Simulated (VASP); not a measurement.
# ZnSe (Stilleite) (F-43m) in VASP: single point with PBEsol

Aim: the single point of ZnSe (Stilleite) with PBEsol.

Program: VASP 6.6.1. These are calculated values, not measurements. Logs are shortened: lines on timing, memory, paths and dates and some standing lists are left out, and cuts for length are marked.

**What was measured.**

From “Alloy Disordering Effects on the Thermal Conductivity and Energy Gap Temperature Dependence of Cd1−xZnxSe Ternary Crystals Grown by the Bridgman Method”, 2023, pmc:10253836, for a bulk crystal of ZnSe at 300 K: band gap 2.695 ± 0.003 eV (an exciton energy, a little under the gap).

The runs below are set against these values where they give the same quantity.

## Step 1: Starting point

The structure is cubic, space group F-43m (No. 216). Conventional cell: a = 5.668 Å, b = 5.668 Å, c = 5.668 Å, α = 90.00°, β = 90.00°, γ = 90.00°. Zn (site symmetry -43m) has 4 Se at 2.45 Å as nearest neighbours. Around Se (site symmetry -43m) lie 4 Zn at 2.45 Å.

## Step 2: Single point, PBEsol

File INCAR:

```
PREC = Accurate
ENCUT = 520
EDIFF = 1E-6
ISMEAR = 0
SIGMA = 0.01
LREAL = F
LASPH = T
NELM = 80
ALGO = Normal
ISIF = 2
LWAVE = F
LCHARG = T
GGA = PS
LELF = T
LVHAR = T
NBANDS = 16
LUSENCCL = F
```

File KPOINTS:

```
regular mesh
0
Gamma
  6 6 6
```

File POSCAR:

```
ZnSe
1.0
    0.0000000000      2.8338000000      2.8338000000
    2.8338000000      0.0000000000      2.8338000000
    2.8338000000      2.8338000000      0.0000000000
Zn Se
1 1
Direct
    0.0000000000      0.0000000000      0.0000000000
    0.2500000000      0.2500000000      0.2500000000
```

Potentials or basis: VASP PAW PBE potentials, release 64 (Zn, Se).

On the command line:

```console
$ cat potpaw_PBE.64/Zn/POTCAR potpaw_PBE.64/Se/POTCAR > POTCAR
$ mpirun -np 1 vasp_std > vasp.out
```

OUTCAR:

```text
PREC = Accurate
   ENCUT = 520
   EDIFF = 1E-6
   ISMEAR = 0
   LREAL = F
   LASPH = T
   NELM = 80
   ISIF = 2
   GGA = PS

 ion  position               nearest neighbor table
   1  0.000  0.000  0.000-   2 2.45   2 2.45   2 2.45   2 2.45
   2  0.250  0.250  0.250-   1 2.45   1 2.45   1 2.45   1 2.45

  LATTYP: Found a face centered cubic cell.
 ALAT       =     5.6676000000

  Lattice vectors:

 A1 = (   0.0000000000,   2.8338000000,   2.8338000000)
 A2 = (   2.8338000000,   0.0000000000,   2.8338000000)
 A3 = (   2.8338000000,   2.8338000000,   0.0000000000)

Analysis of symmetry for initial positions (statically):
=====================================================================
 Subroutine PRICEL returns:
 Original cell was already a primitive cell.

 Routine SETGRP: Setting up the symmetry group for a
 face centered cubic supercell.

 Subroutine GETGRP returns: Found 24 space group operations
 (whereof 24 operations were pure point group operations)
 out of a pool of 48 trial point group operations.

The static configuration has the point symmetry T_d .

Analysis of symmetry for dynamics (positions and initial velocities):
=====================================================================
 Subroutine PRICEL returns:
 Original cell was already a primitive cell.

 Routine SETGRP: Setting up the symmetry group for a
 face centered cubic supercell.

 Subroutine GETGRP returns: Found 24 space group operations
 (whereof 24 operations were pure point group operations)
 out of a pool of 48 trial point group operations.

The dynamic configuration has the point symmetry T_d .

 Subroutine INISYM returns: Found 24 space group operations
 (whereof 24 operations are pure point group operations),
 and found     1 'primitive' translations

----------------------------------------------------------------------------------------

                                     Primitive cell

  volume of cell :      45.5132

  direct lattice vectors                    reciprocal lattice vectors
     0.000000000  2.833800000  2.833800000    -0.176441527  0.176441527  0.176441527
     2.833800000  0.000000000  2.833800000     0.176441527 -0.176441527  0.176441527
     2.833800000  2.833800000  0.000000000     0.176441527  0.176441527 -0.176441527

  length of vectors
     4.007598393  4.007598393  4.007598393     0.305605690  0.305605690  0.305605690

  position of ions in fractional coordinates (direct lattice)
     0.000000000  0.000000000  0.000000000
     0.250000000  0.250000000  0.250000000

  ion indices of the primitive-cell ions
   primitive index   ion index
                 1           1
                 2           2

----------------------------------------------------------------------------------------

 KPOINTS: regular mesh

Automatic generation of k-mesh.
 Grid dimensions read from file:
 generate k-points for:    6    6    6

 Generating k-lattice:

  Cartesian coordinates                     Fractional coordinates (reciprocal lattice)
    -0.029406921  0.029406921  0.029406921     0.166666667  0.000000000  0.000000000
     0.029406921 -0.029406921  0.029406921     0.000000000  0.166666667  0.000000000
     0.029406921  0.029406921 -0.029406921     0.000000000  0.000000000  0.166666667

  Length of vectors
     0.050934282  0.050934282  0.050934282

  Shift w.r.t. Gamma in fractional coordinates (k-lattice)
     0.000000000  0.000000000  0.000000000

 Subroutine IBZKPT returns following result:
 ===========================================

 Found     16 irreducible k-points:

 Following reciprocal coordinates:
            Coordinates               Weight
  0.000000  0.000000  0.000000      1.000000
  0.166667  0.000000  0.000000      8.000000
  0.333333  0.000000  0.000000      8.000000
  0.500000  0.000000  0.000000      4.000000
  0.166667  0.166667  0.000000      6.000000
  0.333333  0.166667  0.000000     24.000000
[... 8 lines left out ...]
 -0.333333  0.333333  0.166667     24.000000
 -0.333333  0.500000  0.166667     12.000000
   k-points           NKPTS =     16   k-points in BZ     NKDIM =     16   number of bands    NBANDS=     16
   number of dos      NEDOS =    301   number of ions     NIONS =      2
   total plane-waves  NPLWV =  27000
   dimension x,y,z NGX =    30 NGY =   30 NGZ =   30
   dimension x,y,z NGXF=    60 NGYF=   60 NGZF=   60
   ions per type =               1   1
   NGX,Y,Z   is equivalent  to a cutoff of  12.44, 12.44, 12.44 a.u.
   NGXF,Y,Z  is equivalent  to a cutoff of  24.89, 24.89, 24.89 a.u.
 SYSTEM =  unknown system
   PREC   = accura    normal or accurate (medium, high low for compatibility)
   ISTART =      0    job   : 0-new  1-cont  2-samecut
   ICHARG =      2    charge: 1-file 2-atom 10-const
   ISPIN  =      1    spin polarized calculation?
   LNONCOLLINEAR =      F non collinear calculations
   LSORBIT =      F    spin-orbit coupling
   LASPH  =      T    aspherical Exc in radial PAW
   ENCUT  =  520.0 eV  38.22 Ry    6.18 a.u.   7.45  7.45  7.45*2*pi/ulx,y,z
   NELM   =     80;   NELMIN=  2; NELMDL= -5     # of ELM steps
   EDIFF  = 0.1E-05   stopping-criterion for ELM
   LREAL  =      F    real-space projection
   EDIFFG = 0.1E-04   stopping-criterion for IOM
   NSW    =      0    number of steps for IOM
   IBRION =     -1    ionic relax: 0-MD 1-quasi-New 2-CG
   NFREE  =      0    steps in history (QN), initial steepest desc. (CG)
   ISIF   =      2    stress and relaxation
   ISYM   =      2    0-nonsym 1-usesym 2-fastsym
   POTIM  = 0.5000    time-step for ionic-motion
   TEBEG  =    0.0;   TEEND  =   0.0 temperature during run
   PSTRESS=    0.0 pullay stress
   NELECT =      18.0000    total number of electrons
   NUPDOWN=      -1.0000    fix difference up-down
   EMIN   =  10.00;   EMAX   =-10.00  energy-range for DOS
   EFERMI =   0.00;   METHOD = LEGACY
   ISMEAR =     0;   SIGMA  =   0.01  broadening in eV -4-tet -1-fermi 0-gaus
   EFERMI_NEDOS =   21; number of points for ismear=-14 and -15
   IALGO  =     38    algorithm
   IMIX   =      4    mixing-type and parameters
     AMIX     =   0.40;   BMIX     =  1.00
     AMIX_MAG =   1.60;   BMIX_MAG =  1.00
  volume/ion in A,a.u.               =      22.76       153.57
  Fermi-wavevector in a.u.,A,eV,Ry     =   1.201673  2.270834 19.647073  1.444019
  Thomas-Fermi vector in A             =   2.337476
   LORBIT       =      0    0 simple, 1 ext, 2 COOP (PROOUT), +10 PAW based schemes
   GGA     = PS    functional components
   LHFCALC =     F    Hartree Fock is set to
   AEXX    =    0.0000 exact exchange contribution
   IVDW    =     0    specifies the selected vdW correction
   LEPSILON=     F    determine dielectric tensor
   LRPA    =     F    only Hartree local field effects (RPA)
 non-spin polarized calculation
 Gauss-broadening in eV      SIGMA  =   0.01
  energy-cutoff  :      520.00
  volume of cell :       45.51
 maximum number of plane-waves:      1243
 NGX is ok and might be reduce to    30
   NGX = 15   NGY = 15   NGZ = 15

 number of electron      18.0000012 magnetization

 Free energy of the ion-electron system (eV)
  ---------------------------------------------------
  ext. energy  EPLUGINS =         0.00000000
  ---------------------------------------------------
  free energy    TOTEN  =        -6.76585170 eV

  energy without entropy =       -6.76585170  energy(sigma->0) =       -6.76585170

 E-fermi :   1.5434     XC(G=0):  -9.5248

 val. band max:        1.4919418068   @ k =   0.0000   0.0000   0.0000
 cond. band min:       2.6607564384   @ k =   0.0000   0.0000   0.0000
 fundamental gap:      1.1688146316
 Fermi energy:         1.5434173643

 k-point     1 :       0.0000    0.0000    0.0000
  band No.  band energies     occupation
      1     -11.7936      2.00000
      2      -5.0674      2.00000
      3      -5.0674      2.00000
      4      -5.0674      2.00000
      5      -4.6962      2.00000
      6      -4.6962      2.00000
[... 8 lines left out ...]
     15      12.9174      0.00000
     16      12.9174      0.00000

 k-point     2 :       0.1667    0.0000    0.0000
  band No.  band energies     occupation
      1     -11.6175      2.00000
      2      -5.0532      2.00000
      3      -5.0407      2.00000
      4      -5.0407      2.00000
      5      -4.6980      2.00000
      6      -4.6980      2.00000
[... 8 lines left out ...]
     15      11.8745      0.00000
     16      12.3293      0.00000

 k-point     3 :       0.3333    0.0000    0.0000
  band No.  band energies     occupation
      1     -11.2218      2.00000
      2      -4.9960      2.00000
      3      -4.9960      2.00000
      4      -4.9030      2.00000
      5      -4.6898      2.00000
      6      -4.6898      2.00000
[... 8 lines left out ...]
     15      12.4673      0.00000
     16      12.4673      0.00000

 k-point     4 :       0.5000    0.0000    0.0000
  band No.  band energies     occupation
      1     -10.9955      2.00000
      2      -4.9798      2.00000
      3      -4.9798      2.00000
      4      -4.6777      2.00000
      5      -4.6777      2.00000
      6      -4.5378      2.00000
[... 8 lines left out ...]
     15      14.5370      0.00000
     16      14.5370      0.00000
[... 172 lines left out ...]
 k-point    14 :       0.5000    0.3333    0.1667
  band No.  band energies     occupation
      1     -10.9470      2.00000
      2      -4.9778      2.00000
      3      -4.9294      2.00000
      4      -4.8296      2.00000
      5      -4.6802      2.00000
      6      -4.6310      2.00000
[... 8 lines left out ...]
     15      14.2762      0.00000
     16      15.7359      0.00000

 k-point    15 :      -0.3333    0.3333    0.1667
  band No.  band energies     occupation
      1     -10.7924      2.00000
      2      -4.9567      2.00000
      3      -4.8998      2.00000
      4      -4.7331      2.00000
      5      -4.7030      2.00000
      6      -4.4523      2.00000
[... 8 lines left out ...]
     15      14.4397      0.00000
     16      15.4697      0.00000

 k-point    16 :      -0.3333    0.5000    0.1667
  band No.  band energies     occupation
      1     -10.7208      2.00000
      2      -4.9740      2.00000
      3      -4.8504      2.00000
      4      -4.7780      2.00000
      5      -4.6820      2.00000
      6      -4.4246      2.00000
[... 8 lines left out ...]
     15      15.2133      0.00000
     16      15.5474      0.00000

------------------------ aborting loop because EDIFF is reached ----------------------------------------

  FORCE on cell =-STRESS in cart. coord.  units (eV):
  Direction    XX          YY          ZZ          XY          YZ          ZX
  --------------------------------------------------------------------------------------
  -------------------------------------------------------------------------------------
  Total       -0.2434959     -0.2434959     -0.2434959     -0.0000000     -0.0000000      0.0000000
  in kB       -8.5716544     -8.5716544     -8.5716544     -0.0000000     -0.0000000      0.0000000
  external PRESSURE =      -8.5716544 kB  Pullay stress =       0.0000000 kB

 VOLUME and BASIS-vectors are now :
 -----------------------------------------------------------------------------
  energy-cutoff  :      520.00
  volume of cell :       45.51
      direct lattice vectors                 reciprocal lattice vectors
     0.000000000  2.833800000  2.833800000    -0.176441527  0.176441527  0.176441527
     2.833800000  0.000000000  2.833800000     0.176441527 -0.176441527  0.176441527
     2.833800000  2.833800000  0.000000000     0.176441527  0.176441527 -0.176441527

 POSITION                                       TOTAL-FORCE (eV/Angst)
 -----------------------------------------------------------------------------------
      0.00000      0.00000      0.00000         0.000000      0.000000      0.000000
      1.41690      1.41690      1.41690        -0.000000      0.000000     -0.000000
 -----------------------------------------------------------------------------------
    total drift:                                0.000000      0.000000     -0.000000

  FREE ENERGIE OF THE ION-ELECTRON SYSTEM (eV)
  ---------------------------------------------------
  free  energy   TOTEN  =        -6.7658517005 eV

  energy  without entropy=       -6.7658517005  energy(sigma->0) =       -6.76585170
```

It took 26 s on 1 × NVIDIA H100 80GB with 1 thread of Intel Xeon Platinum 8481C at 2.70GHz (Sapphire Rapids), shared host; peak memory 1.1 GiB.

Results:

```
Free energy            : -6.7659 eV
Pressure               : -0.9 GPa
Band gap on the k mesh : 1.17 eV, direct
```

Caveat: the PAW data sets were made with another functional, which shifts forces and pressure a little.

## Step 3: Comparison with measurements

Step 2. Against the measured gap of ZnSe, 2.695 eV (an exciton energy, a little under the gap; 300 K; “Alloy Disordering Effects on the Thermal Conductivity and Energy Gap Temperature Dependence of Cd1−xZnxSe Ternary Crystals Grown by the Bridgman Method”, 2023, pmc:10253836), the calculated 1.17 eV is off by -1.53 eV. So large a miss can be the level of theory's own, or it may mean another phase, state or a wrong row. Spin-orbit coupling on Se is left out. The value is that of PBEsol, without temperature or zero-point motion. Semilocal functionals fall short of measured gaps as a rule.
